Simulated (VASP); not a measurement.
# NbB2 (P6/mmm) in VASP: further runs

The runs below take NbB2 through single point, with r2SCAN.

All numbers are computed with VASP 6.6.1; they aren't measurements. Logs are shortened: lines on timing, memory, paths and dates and some standing lists are left out, and cuts for length are marked.

## Step 1: The cell of the first run

It takes space group P6/mmm (No. 191, hexagonal). The conventional cell has a = 3.016 Å, b = 3.016 Å, c = 3.200 Å, α = 90.00°, β = 90.00°, γ = 120.00°. Nb (site symmetry 6/mmm) has 12 B at 2.36 Å and 8 Nb at 3.02 to 3.20 Å within 3.2 Å. B (site symmetry -6m2) has 3 B at 1.74 Å and 6 Nb at 2.36 Å within 2.4 Å.

## Step 2: Single point, r2SCAN (8.40 Å³/atom)

Input file POSCAR:

```
NbB2
1.0
    3.0158275589      0.0000000000      0.0000000000
   -1.5079137795      2.6117832795      0.0000000000
    0.0000000000      0.0000000000      3.1997317630
Nb B
1 2
Direct
    0.0000000000      0.0000000000      0.0000000000
    0.3333333333      0.6666666667      0.5000000000
    0.6666666667      0.3333333333      0.5000000000
```

Input file INCAR.step1:

```
SYSTEM = NbB2
PREC = Accurate
ENCUT = 520
ISMEAR = 0
SIGMA = 0.1
LREAL = .False.
LASPH = .True.
NELM = 80
NBANDS = 16
GGA = PE
ALGO = Normal
EDIFF = 1E-4
LWAVE = .True.
LCHARG = .False.
```

Input file INCAR.step2:

```
SYSTEM = NbB2
PREC = Accurate
ENCUT = 520
EDIFF = 1E-6
ISMEAR = 0
SIGMA = 0.1
LREAL = .False.
LASPH = .True.
NELM = 80
ALGO = Normal
ISIF = 2
LWAVE = .False.
LCHARG = .False.
METAGGA = R2SCAN
LMIXTAU = .True.
NBANDS = 16
ISTART = 1
```

Input file KPOINTS:

```
Automatic mesh
0
Gamma
  18 18 12
  0 0 0
```

Potentials or basis: VASP PAW PBE potentials, release 64 (Nb_sv, B).

The run is started by

```console
> cat potpaw_PBE.64/Nb_sv/POTCAR potpaw_PBE.64/B/POTCAR > POTCAR
> cp INCAR.step1 INCAR
> mpirun -np 1 vasp_std > vasp.out
> cp INCAR.step2 INCAR
> mpirun -np 1 vasp_std > vasp.out
```

OUTCAR:

```text
SYSTEM = NbB2
   PREC = Accurate
   ENCUT = 520
   EDIFF = 1E-6
   ISMEAR = 0
   LREAL = .False.
   LASPH = .True.
   NELM = 80
   ISIF = 2
   METAGGA = R2SCAN
   ISTART = 1

 ion  position               nearest neighbor table
   1  0.000  0.000  0.000-   2 2.36   3 2.36   2 2.36   3 2.36   3 2.36   3 2.36   2 2.36   2 2.36
                             3 2.36   3 2.36   2 2.36   2 2.36
   2  0.333  0.667  0.500-   3 1.74   3 1.74   3 1.74   1 2.36   1 2.36   1 2.36   1 2.36   1 2.36
                             1 2.36
   3  0.667  0.333  0.500-   2 1.74   2 1.74   2 1.74   1 2.36   1 2.36   1 2.36   1 2.36   1 2.36
                             1 2.36

  LATTYP: Found a hexagonal cell.
 ALAT       =     3.0158275589
 C/A-ratio  =     1.0609796815

  Lattice vectors:

 A1 = (   3.0158275589,   0.0000000000,   0.0000000000)
 A2 = (  -1.5079137795,   2.6117832795,   0.0000000000)
 A3 = (   0.0000000000,   0.0000000000,   3.1997317630)

Analysis of symmetry for initial positions (statically):
=====================================================================
 Subroutine PRICEL returns:
 Original cell was already a primitive cell.

 Routine SETGRP: Setting up the symmetry group for a
 hexagonal supercell.

 Subroutine GETGRP returns: Found 24 space group operations
 (whereof 24 operations were pure point group operations)
 out of a pool of 24 trial point group operations.

The static configuration has the point symmetry D_6h.

Analysis of symmetry for dynamics (positions and initial velocities):
=====================================================================
 Subroutine PRICEL returns:
 Original cell was already a primitive cell.

 Routine SETGRP: Setting up the symmetry group for a
 hexagonal supercell.

 Subroutine GETGRP returns: Found 24 space group operations
 (whereof 24 operations were pure point group operations)
 out of a pool of 24 trial point group operations.

The dynamic configuration has the point symmetry D_6h.

 Subroutine INISYM returns: Found 24 space group operations
 (whereof 24 operations are pure point group operations),
 and found     1 'primitive' translations

----------------------------------------------------------------------------------------

                                     Primitive cell

  volume of cell :      25.2033

  direct lattice vectors                    reciprocal lattice vectors
     3.015827559  0.000000000  0.000000000     0.331583945  0.191440080  0.000000000
    -1.507913779  2.611783279  0.000000000     0.000000000  0.382880160  0.000000000
     0.000000000  0.000000000  3.199731763     0.000000000  0.000000000  0.312526197

  length of vectors
     3.015827559  3.015827559  3.199731763     0.382880160  0.382880160  0.312526197

  position of ions in fractional coordinates (direct lattice)
     0.000000000  0.000000000  0.000000000
     0.333333333  0.666666667  0.500000000
     0.666666667  0.333333333  0.500000000

  ion indices of the primitive-cell ions
   primitive index   ion index
                 1           1
                 2           2
                 3           3

----------------------------------------------------------------------------------------

 KPOINTS: Automatic mesh

Automatic generation of k-mesh.
 Grid dimensions read from file:
 generate k-points for:   18   18   12

 Generating k-lattice:

  Cartesian coordinates                     Fractional coordinates (reciprocal lattice)
     0.018421330  0.010635560  0.000000000     0.055555556  0.000000000  0.000000000
     0.000000000  0.021271120  0.000000000     0.000000000  0.055555556  0.000000000
     0.000000000  0.000000000  0.026043850     0.000000000  0.000000000  0.083333333

  Length of vectors
     0.021271120  0.021271120  0.026043850

  Shift w.r.t. Gamma in fractional coordinates (k-lattice)
     0.000000000  0.000000000  0.000000000

 Subroutine IBZKPT returns following result:
 ===========================================

 Found    259 irreducible k-points:

 Following reciprocal coordinates:
            Coordinates               Weight
  0.000000  0.000000  0.000000      1.000000
  0.055556  0.000000  0.000000      6.000000
  0.111111  0.000000  0.000000      6.000000
  0.166667  0.000000  0.000000      6.000000
  0.222222  0.000000  0.000000      6.000000
  0.277778  0.000000  0.000000      6.000000
[... 16 lines left out ...]
  0.333333  0.111111  0.000000     12.000000
  0.388889  0.111111  0.000000     12.000000
 [... further k-points ...]
   k-points           NKPTS =    259   k-points in BZ     NKDIM =    259   number of bands    NBANDS=     16
   number of dos      NEDOS =    301   number of ions     NIONS =      3
   total plane-waves  NPLWV =  13824
   dimension x,y,z NGX =    24 NGY =   24 NGZ =   24
   dimension x,y,z NGXF=    48 NGYF=   48 NGZF=   48
   ions per type =               1   2
   NGX,Y,Z   is equivalent  to a cutoff of  13.23, 13.23, 12.47 a.u.
   NGXF,Y,Z  is equivalent  to a cutoff of  26.46, 26.46, 24.94 a.u.
 SYSTEM =  NbB2
   PREC   = accura    normal or accurate (medium, high low for compatibility)
   ISTART =      1    job   : 0-new  1-cont  2-samecut
   ICHARG =      0    charge: 1-file 2-atom 10-const
   ISPIN  =      1    spin polarized calculation?
   LNONCOLLINEAR =      F non collinear calculations
   LSORBIT =      F    spin-orbit coupling
   LASPH  =      T    aspherical Exc in radial PAW
   ENCUT  =  520.0 eV  38.22 Ry    6.18 a.u.   5.61  5.61  5.95*2*pi/ulx,y,z
   NELM   =     80;   NELMIN=  2; NELMDL=  0     # of ELM steps
   EDIFF  = 0.1E-05   stopping-criterion for ELM
   LREAL  =      F    real-space projection
[... 7 lines left out ...]
   TEBEG  =    0.0;   TEEND  =   0.0 temperature during run
   PSTRESS=    0.0 pullay stress
   NELECT =      19.0000    total number of electrons
   NUPDOWN=      -1.0000    fix difference up-down
   EMIN   =  10.00;   EMAX   =-10.00  energy-range for DOS
   EFERMI =   0.00;   METHOD = LEGACY
   ISMEAR =     0;   SIGMA  =   0.10  broadening in eV -4-tet -1-fermi 0-gaus
   EFERMI_NEDOS =   21; number of points for ismear=-14 and -15
   IALGO  =     38    algorithm
   IMIX   =      4    mixing-type and parameters
     AMIX     =   0.40;   BMIX     =  1.00
     AMIX_MAG =   1.60;   BMIX_MAG =  1.00
  volume/ion in A,a.u.               =       8.40        56.69
  Fermi-wavevector in a.u.,A,eV,Ry     =   1.489957  2.815610 30.204536  2.219971
  Thomas-Fermi vector in A             =   2.602799
   LORBIT       =      0    0 simple, 1 ext, 2 COOP (PROOUT), +10 PAW based schemes
   METAGGA = R2SCAN    functional components
   LHFCALC =     F    Hartree Fock is set to
   AEXX    =    0.0000 exact exchange contribution
   IVDW    =     0    specifies the selected vdW correction
   LEPSILON=     F    determine dielectric tensor
   LRPA    =     F    only Hartree local field effects (RPA)
 non-spin polarized calculation
 Gauss-broadening in eV      SIGMA  =   0.10
  energy-cutoff  :      520.00
  volume of cell :       25.20
 maximum number of plane-waves:       696
 NGX is ok and might be reduce to    24
   NGX = 11   NGY = 11   NGZ = 11

 number of electron      19.0000000 magnetization

 Free energy of the ion-electron system (eV)
  ---------------------------------------------------
  ext. energy  EPLUGINS =         0.00000000
  ---------------------------------------------------
  free energy    TOTEN  =       -41.55700740 eV

  energy without entropy =      -41.55243736  energy(sigma->0) =      -41.55472238

 E-fermi :  14.0203     XC(G=0): -14.7058

 val. band max:       14.0089416928   @ k =   0.1667   0.0556   0.0833
 cond. band min:      14.0492156693   @ k =   0.1667   0.1111   0.4167
 fundamental gap:      0.0402739765
 Fermi energy:        14.0202989133

 k-point     1 :       0.0000    0.0000    0.0000
  band No.  band energies     occupation
      1     -43.5824      2.00000
      2     -19.0879      2.00000
      3     -18.5149      2.00000
      4     -18.5149      2.00000
      5      -1.8973      2.00000
      6       8.9560      2.00000
[... 8 lines left out ...]
     15      18.6058      0.00000
     16      18.7088      0.00000

 k-point     2 :       0.0556    0.0000    0.0000
  band No.  band energies     occupation
      1     -43.5782      2.00000
      2     -19.0821      2.00000
      3     -18.5496      2.00000
      4     -18.5224      2.00000
      5      -1.8235      2.00000
      6       8.7731      2.00000
[... 8 lines left out ...]
     15      19.2166      0.00000
     16      19.3198      0.00000

 k-point     3 :       0.1111    0.0000    0.0000
  band No.  band energies     occupation
      1     -43.5661      2.00000
      2     -19.0655      2.00000
      3     -18.6484      2.00000
      4     -18.5441      2.00000
      5      -1.6061      2.00000
      6       8.2819      2.00000
[... 8 lines left out ...]
     15      19.9546      0.00000
     16      20.4777      0.00000

 k-point     4 :       0.1667    0.0000    0.0000
  band No.  band energies     occupation
      1     -43.5476      2.00000
      2     -19.0398      2.00000
      3     -18.7971      2.00000
      4     -18.5771      2.00000
      5      -1.2576      2.00000
      6       7.5999      2.00000
[... 8 lines left out ...]
     15      20.9767      0.00000
     16      21.1437      0.00000
[... 324 lines left out ...]
 k-point    22 :       0.2778    0.1111    0.0000
  band No.  band energies     occupation
      1     -43.4713      2.00000
      2     -19.3242      2.00000
      3     -18.9339      2.00000
      4     -18.7647      2.00000
      5       0.5785      2.00000
      6       5.2582      2.00000
[... 8 lines left out ...]
     15      21.8141      0.00000
     16      24.5027      0.00000

 k-point    23 :       0.3333    0.1111    0.0000
  band No.  band energies     occupation
      1     -43.4536      2.00000
      2     -19.4412      2.00000
      3     -18.9093      2.00000
      4     -18.8063      2.00000
      5       1.2613      2.00000
      6       4.5007      2.00000
[... 8 lines left out ...]
     15      22.8250      0.00000
     16      24.0299      0.00000

 k-point    24 :       0.3889    0.1111    0.0000
  band No.  band energies     occupation
      1     -43.4420      2.00000
      2     -19.5166      2.00000
      3     -18.8931      2.00000
      4     -18.8333      2.00000
      5       1.9589      2.00000
      6       3.7591      2.00000
[... 8 lines left out ...]
     15      23.5322      0.00000
     16      23.6570      0.00000

 [... further k-points ...]

------------------------ aborting loop because EDIFF is reached ----------------------------------------

  FORCE on cell =-STRESS in cart. coord.  units (eV):
  Direction    XX          YY          ZZ          XY          YZ          ZX
  --------------------------------------------------------------------------------------
  -------------------------------------------------------------------------------------
  Total        5.2807161      5.2807161      5.2150557     -0.0000000      0.0000000      0.0000000
  in kB      335.6960167    335.6960167    331.5219732     -0.0000000      0.0000000      0.0000000
  external PRESSURE =     334.3046688 kB  Pullay stress =       0.0000000 kB

 VOLUME and BASIS-vectors are now :
 -----------------------------------------------------------------------------
  energy-cutoff  :      520.00
  volume of cell :       25.20
      direct lattice vectors                 reciprocal lattice vectors
     3.015827559  0.000000000  0.000000000     0.331583945  0.191440080  0.000000000
    -1.507913779  2.611783279  0.000000000     0.000000000  0.382880160  0.000000000
     0.000000000  0.000000000  3.199731763     0.000000000  0.000000000  0.312526197

 POSITION                                       TOTAL-FORCE (eV/Angst)
 -----------------------------------------------------------------------------------
      0.00000      0.00000      0.00000         0.000000      0.000000      0.000000
     -0.00000      1.74119      1.59987         0.000000      0.000000      0.000000
      1.50791      0.87059      1.59987        -0.000000      0.000000      0.000000
 -----------------------------------------------------------------------------------
    total drift:                               -0.000000      0.000000      0.000000

  FREE ENERGIE OF THE ION-ELECTRON SYSTEM (eV)
  ---------------------------------------------------
  free  energy   TOTEN  =       -41.5570074047 eV

  energy  without entropy=      -41.5524373554  energy(sigma->0) =      -41.55472238
```

Wall time 4 min (1 thread of Intel Xeon Platinum 8259CL at 2.50GHz (Skylake/Cascade Lake), shared host); peak memory 0.22 GiB.

Results:

```yaml
Free_energy: -41.5570 eV
Pressure: 33.4 GPa
Band_gap_on_the_k_mesh: zero (an odd number of electrons rules out a gap without spin polarisation)
```

Levels at points of the mesh, in eV from the Fermi level:
```
           k point  band 5  band 6  band 7  band 8  band 9  band 10  band 11  band 12  band 13  band 14
(0.00, 0.00, 0.00)  -15.92   -5.06   -5.06   -4.95   -3.48     1.51     1.51     3.76     3.76     4.59
(0.50, 0.00, 0.00)  -11.85  -10.81   -6.02   -5.21   -4.84     0.38     1.84     2.98     3.75     6.60
(0.00, 0.00, 0.50)  -13.08   -9.64   -2.36   -2.36   -2.19    -2.19    -1.40    -1.40     1.00     4.42
(0.50, 0.00, 0.50)  -12.86   -9.03   -7.25   -6.74   -3.74     2.71     3.44     3.94     5.97     6.16
```

Caveat: the cell stands under pressure; the PAW data sets were made with another functional, which shifts forces and pressure a little.

(Continued in part 2 of 2.)
